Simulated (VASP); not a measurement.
# Mo (an interface model) in VASP: single point with PBE

Aim: the single point of Mo (an interface model) with PBE.

All numbers are computed with VASP 6.6.1; they aren't measurements. Logs are shortened: lines on timing, memory, paths and dates and some standing lists are left out, and cuts for length are marked.

### 1 The cell of the first run

The cell holds layers of an interface, 12 atoms: a = 2.737 Å, b = 4.470 Å, c = 15.662 Å, α = 90.00°, β = 90.00°, γ = 90.00°.

### 2 Single point, PBE

File INCAR:

```
SYSTEM = Mo
PREC = Accurate
ENCUT = 520
EDIFF = 1E-6
ISMEAR = 0
SIGMA = 0.1
LREAL = .False.
LASPH = .True.
NELM = 100
ALGO = Normal
ISIF = 2
LWAVE = .False.
LCHARG = .False.
GGA = PE
NBANDS = 96
KPAR = 4
```

File KPOINTS:

```
Automatic mesh
0
Gamma
  12 8 3
  0 0 0
```

File POSCAR:

```
Mo
1.0
    2.7370225068      0.0000000000      0.0000000000
    0.0000000000      4.4695390374      0.0000000000
    0.0000000000      0.0000000000     15.6616999644
Mo
12
Direct
    0.0053299815      0.0000000000     -0.0039026887
    0.6657587479      0.5000000000      0.0834540431
    0.0023540028      0.5000000000      0.2460462109
    0.6666091337      0.0000000000      0.3280908369
    0.3379909071      0.0000000000      0.1640245661
    0.3395605013      0.5000000000      0.4085271960
    0.6604394987      0.5000000000      0.9085271960
   -0.0023540028      0.5000000000      0.7460462109
    0.6620090929      0.0000000000      0.6640245661
    0.3333908663      0.0000000000      0.8280908369
    0.3342412521      0.5000000000      0.5834540431
    0.9946700185      0.0000000000      0.4960973113
```

Potentials or basis: VASP PAW PBE potentials, release 64 (Mo_sv).

On the command line:

```bash
$ cat potpaw_PBE.64/Mo_sv/POTCAR > POTCAR
$ mpirun -np 4 vasp_std > vasp.out
```

OUTCAR:

```text
SYSTEM = Mo
   PREC = Accurate
   ENCUT = 520
   EDIFF = 1E-6
   ISMEAR = 0
   LREAL = .False.
   LASPH = .True.
   NELM = 100
   ISIF = 2
   GGA = PE

 ion  position               nearest neighbor table
   1  0.005  0.000  0.996-  10 2.78   2 2.78   2 2.78   5 2.78   7 2.79   7 2.79   7 3.18   7 3.18
                             2 3.18   2 3.18   5 3.20  10 3.21
   2  0.666  0.500  0.083-   3 2.71   5 2.72   5 2.72   7 2.74   1 2.78   1 2.78   3 3.13   5 3.16
                             5 3.16   1 3.18   1 3.18
   3  0.002  0.500  0.246-   6 2.71   2 2.71   5 2.74   5 2.74   4 2.74   4 2.74   6 3.13   2 3.13
                             4 3.15   4 3.15   5 3.15   5 3.15
   4  0.667  0.000  0.328-   6 2.72   6 2.72   5 2.72   3 2.74   3 2.74  12 2.78   3 3.15   3 3.15
                             6 3.16   6 3.16   5 3.16  12 3.21
   5  0.338  0.000  0.164-   2 2.72   2 2.72   4 2.72   3 2.74   3 2.74   1 2.78   3 3.15   3 3.15
                             2 3.16   2 3.16   4 3.16   1 3.20
   6  0.340  0.500  0.409-   3 2.71   4 2.72   4 2.72  11 2.74  12 2.79  12 2.79   3 3.13   4 3.16
                             4 3.16  12 3.18  12 3.18
   7  0.660  0.500  0.909-   8 2.71  10 2.72  10 2.72   2 2.74   1 2.79   1 2.79   8 3.13  10 3.16
                            10 3.16   1 3.18   1 3.18
   8  0.998  0.500  0.746-   7 2.71  11 2.71   9 2.74   9 2.74  10 2.74  10 2.74   7 3.13  11 3.13
                            10 3.15  10 3.15   9 3.15   9 3.15
   9  0.662  0.000  0.664-  11 2.72  11 2.72  10 2.72   8 2.74   8 2.74  12 2.78   8 3.15   8 3.15
                            11 3.16  11 3.16  10 3.16  12 3.20
  10  0.333  0.000  0.828-   7 2.72   7 2.72   9 2.72   8 2.74   8 2.74   1 2.78   8 3.15   8 3.15
                             7 3.16   7 3.16   9 3.16   1 3.21
  11  0.334  0.500  0.583-   8 2.71   9 2.72   9 2.72   6 2.74  12 2.78  12 2.78   8 3.13   9 3.16
                             9 3.16  12 3.18  12 3.18
  12  0.995  0.000  0.496-   4 2.78  11 2.78  11 2.78   9 2.78   6 2.79   6 2.79   6 3.18   6 3.18
                            11 3.18  11 3.18   9 3.20   4 3.21

  LATTYP: Found a simple orthorhombic cell.
 ALAT       =     2.7370225068
 B/A-ratio  =     1.6329931618
 C/A-ratio  =     5.7221670357

  Lattice vectors:

 A1 = (   2.7370225068,   0.0000000000,   0.0000000000)
 A2 = (   0.0000000000,   4.4695390374,   0.0000000000)
 A3 = (   0.0000000000,   0.0000000000,  15.6616999644)

Analysis of symmetry for initial positions (statically):
=====================================================================
 Subroutine PRICEL returns:
 Original cell was already a primitive cell.

 Routine SETGRP: Setting up the symmetry group for a
 simple orthorhombic supercell.

 Subroutine GETGRP returns: Found  4 space group operations
 (whereof  2 operations were pure point group operations)
 out of a pool of  8 trial point group operations.

The static configuration has the point symmetry C_1h.
 The point group associated with its full space group is C_2v.

Analysis of symmetry for dynamics (positions and initial velocities):
=====================================================================
 Subroutine PRICEL returns:
 Original cell was already a primitive cell.

 Routine SETGRP: Setting up the symmetry group for a
 simple orthorhombic supercell.

 Subroutine GETGRP returns: Found  4 space group operations
 (whereof  2 operations were pure point group operations)
 out of a pool of  8 trial point group operations.

The dynamic configuration has the point symmetry C_1h.
 The point group associated with its full space group is C_2v.

 Subroutine INISYM returns: Found  4 space group operations
 (whereof  2 operations are pure point group operations),
 and found     1 'primitive' translations

----------------------------------------------------------------------------------------

                                     Primitive cell

  volume of cell :     191.5932

  direct lattice vectors                    reciprocal lattice vectors
     2.737022507  0.000000000  0.000000000     0.365360532  0.000000000  0.000000000
     0.000000000  4.469539037  0.000000000     0.000000000  0.223736719  0.000000000
     0.000000000  0.000000000 15.661699964     0.000000000  0.000000000  0.063850029

  length of vectors
     2.737022507  4.469539037 15.661699964     0.365360532  0.223736719  0.063850029
[... 31 lines left out ...]

 KPOINTS: Automatic mesh

Automatic generation of k-mesh.
 Grid dimensions read from file:
 generate k-points for:   12    8    3

 Generating k-lattice:

  Cartesian coordinates                     Fractional coordinates (reciprocal lattice)
     0.030446711  0.000000000  0.000000000     0.083333333  0.000000000  0.000000000
     0.000000000  0.027967090  0.000000000     0.000000000  0.125000000  0.000000000
     0.000000000  0.000000000  0.021283343     0.000000000  0.000000000  0.333333333

  Length of vectors
     0.030446711  0.027967090  0.021283343

  Shift w.r.t. Gamma in fractional coordinates (k-lattice)
     0.000000000  0.000000000  0.000000000

 Subroutine IBZKPT returns following result:
 ===========================================

 Found     70 irreducible k-points:

 Following reciprocal coordinates:
            Coordinates               Weight
  0.000000  0.000000  0.000000      1.000000
  0.083333  0.000000  0.000000      2.000000
  0.166667  0.000000  0.000000      2.000000
  0.250000  0.000000  0.000000      2.000000
  0.333333  0.000000  0.000000      2.000000
  0.416667  0.000000  0.000000      2.000000
[... 16 lines left out ...]
  0.083333  0.375000  0.000000      4.000000
  0.166667  0.375000  0.000000      4.000000
 [... further k-points ...]
   k-points           NKPTS =     70   k-points in BZ     NKDIM =     70   number of bands    NBANDS=     96
   number of dos      NEDOS =    301   number of ions     NIONS =     12
   total plane-waves  NPLWV =  86400
   dimension x,y,z NGX =    20 NGY =   36 NGZ =  120
   dimension x,y,z NGXF=    40 NGYF=   72 NGZF=  240
   ions per type =              12
   NGX,Y,Z   is equivalent  to a cutoff of  12.15, 13.39, 12.74 a.u.
   NGXF,Y,Z  is equivalent  to a cutoff of  24.30, 26.78, 25.48 a.u.
 SYSTEM =  Mo
   PREC   = accura    normal or accurate (medium, high low for compatibility)
   ISTART =      0    job   : 0-new  1-cont  2-samecut
   ICHARG =      2    charge: 1-file 2-atom 10-const
   ISPIN  =      1    spin polarized calculation?
   LNONCOLLINEAR =      F non collinear calculations
   LSORBIT =      F    spin-orbit coupling
   LASPH  =      T    aspherical Exc in radial PAW
   ENCUT  =  520.0 eV  38.22 Ry    6.18 a.u.   5.09  8.31 29.12*2*pi/ulx,y,z
   NELM   =    100;   NELMIN=  2; NELMDL= -5     # of ELM steps
   EDIFF  = 0.1E-05   stopping-criterion for ELM
   LREAL  =      F    real-space projection
   EDIFFG = 0.1E-04   stopping-criterion for IOM
   NSW    =      0    number of steps for IOM
   IBRION =     -1    ionic relax: 0-MD 1-quasi-New 2-CG
   NFREE  =      0    steps in history (QN), initial steepest desc. (CG)
   ISIF   =      2    stress and relaxation
   ISYM   =      2    0-nonsym 1-usesym 2-fastsym
   POTIM  = 0.5000    time-step for ionic-motion
   TEBEG  =    0.0;   TEEND  =   0.0 temperature during run
   PSTRESS=    0.0 pullay stress
   NELECT =     168.0000    total number of electrons
   NUPDOWN=      -1.0000    fix difference up-down
   EMIN   =  10.00;   EMAX   =-10.00  energy-range for DOS
   EFERMI =   0.00;   METHOD = LEGACY
   ISMEAR =     0;   SIGMA  =   0.10  broadening in eV -4-tet -1-fermi 0-gaus
   EFERMI_NEDOS =   21; number of points for ismear=-14 and -15
   IALGO  =     38    algorithm
   IMIX   =      4    mixing-type and parameters
     AMIX     =   0.40;   BMIX     =  1.00
     AMIX_MAG =   1.60;   BMIX_MAG =  1.00
  volume/ion in A,a.u.               =      15.97       107.74
  Fermi-wavevector in a.u.,A,eV,Ry     =   1.566936  2.961080 33.406227  2.455288
  Thomas-Fermi vector in A             =   2.669190
   LORBIT       =      0    0 simple, 1 ext, 2 COOP (PROOUT), +10 PAW based schemes
   GGA     = PE    functional components
   LHFCALC =     F    Hartree Fock is set to
   AEXX    =    0.0000 exact exchange contribution
   IVDW    =     0    specifies the selected vdW correction
   LEPSILON=     F    determine dielectric tensor
   LRPA    =     F    only Hartree local field effects (RPA)
 non-spin polarized calculation
 Gauss-broadening in eV      SIGMA  =   0.10
  energy-cutoff  :      520.00
  volume of cell :      191.59
 maximum number of plane-waves:      5188
   NGX = 11   NGY = 17   NGZ = 59

 number of electron     168.0000013 magnetization

 Free energy of the ion-electron system (eV)
  ---------------------------------------------------
  ext. energy  EPLUGINS =         0.00000000
  ---------------------------------------------------
  free energy    TOTEN  =      -130.38091333 eV

  energy without entropy =     -130.33711577  energy(sigma->0) =     -130.35901455

 E-fermi :  12.1644     XC(G=0): -13.2621

 val. band max:       12.1634746399   @ k =   0.4167   0.5000   0.3333
 cond. band min:      12.1783970686   @ k =   0.5000   0.5000   0.0000
 fundamental gap:      0.0149224287
 Fermi energy:        12.1643967407

 k-point     1 :       0.0000    0.0000    0.0000
  band No.  band energies     occupation
      1     -49.0159      2.00000
      2     -48.9941      2.00000
      3     -48.9288      2.00000
      4     -48.8561      2.00000
      5     -48.8479      2.00000
      6     -48.7837      2.00000
[... 2365 lines left out ...]
     95      13.3921      0.00000
     96      13.7087      0.00000

 [... further k-points ...]
[... 5 lines left out ...]
  --------------------------------------------------------------------------------------
  -------------------------------------------------------------------------------------
  Total       -2.3374334     -1.9613300      0.5923246      0.0000000      0.0000000      0.0000000
  in kB      -19.5465368    -16.4014124      4.9532515      0.0000000      0.0000000      0.0000000
  external PRESSURE =     -10.3315659 kB  Pullay stress =       0.0000000 kB

 VOLUME and BASIS-vectors are now :
 -----------------------------------------------------------------------------
  energy-cutoff  :      520.00
  volume of cell :      191.59
      direct lattice vectors                 reciprocal lattice vectors
     2.737022507  0.000000000  0.000000000     0.365360532  0.000000000  0.000000000
     0.000000000  4.469539037  0.000000000     0.000000000  0.223736719  0.000000000
     0.000000000  0.000000000 15.661699964     0.000000000  0.000000000  0.063850029

 POSITION                                       TOTAL-FORCE (eV/Angst)
 -----------------------------------------------------------------------------------
      0.01459      0.00000     15.60058         0.014774      0.000000      0.000227
      1.82220      2.23477      1.30703        -0.010553      0.000000     -0.011971
      0.00644      2.23477      3.85350         0.001945      0.000000     -0.002085
      1.82452      0.00000      5.13846        -0.001816      0.000000      0.001915
      0.92509      0.00000      2.56890        -0.002520      0.000000     -0.003850
      0.92938      2.23477      6.39823         0.006493      0.000000      0.015764
      1.80764      2.23477     14.22908        -0.006493      0.000000      0.015764
      2.73058      2.23477     11.68435        -0.001945      0.000000     -0.002085
      1.81193      0.00000     10.39975         0.002520      0.000000     -0.003850
      0.91250      0.00000     12.96931         0.001816      0.000000      0.001915
      0.91483      2.23477      9.13788         0.010553      0.000000     -0.011971
      2.72243      0.00000      7.76973        -0.014774      0.000000      0.000227
 -----------------------------------------------------------------------------------
    total drift:                               -0.000000      0.000000     -0.000161

  FREE ENERGIE OF THE ION-ELECTRON SYSTEM (eV)
  ---------------------------------------------------
  free  energy   TOTEN  =      -130.3809133337 eV

  energy  without entropy=     -130.3371157653  energy(sigma->0) =     -130.35901455
```

Wall time 7.5 min (4 MPI ranks of Intel Xeon Platinum 8259CL at 2.50GHz (Skylake/Cascade Lake), shared host); peak memory 0.83 GiB.

Results:

- Free energy: -130.3809 eV
- Pressure: -1.0 GPa
- Largest force: 0.017 eV/Å
- Band gap on the k mesh: zero (bands 84 and 85 overlap by 1.91 eV)

Forces on the atoms (eV/Å):
```
Mo   0.015  0.000  0.000
Mo  -0.011  0.000 -0.012
Mo   0.002  0.000 -0.002
Mo  -0.002  0.000  0.002
Mo  -0.003  0.000 -0.004
Mo   0.006  0.000  0.016
Mo  -0.006  0.000  0.016
Mo  -0.002  0.000 -0.002
Mo   0.003  0.000 -0.004
Mo   0.002  0.000  0.002
Mo   0.011  0.000 -0.012
Mo  -0.015  0.000  0.000
```

Stress tensor (GPa, compression positive):
```
-1.95  0.00  0.00
 0.00 -1.64  0.00
 0.00  0.00  0.50
```

Levels at points of the mesh, in eV from the Fermi level:
| k point | band 82 | band 83 | band 84 | band 85 | band 86 | band 87 |
| --- | --- | --- | --- | --- | --- | --- |
| (0.00, 0.00, 0.00) | -0.98 | -0.56 | -0.38 | -0.34 | 0.12 | 0.76 |
| (0.50, 0.00, 0.00) | 0.83 | 0.90 | 1.24 | 1.26 | 1.49 | 1.74 |
| (0.00, 0.50, 0.00) | -0.10 | 0.55 | 0.67 | 0.81 | 0.89 | 1.14 |
| (0.50, 0.50, 0.00) | -0.46 | -0.05 | 0.01 | 0.02 | 0.41 | 0.50 |
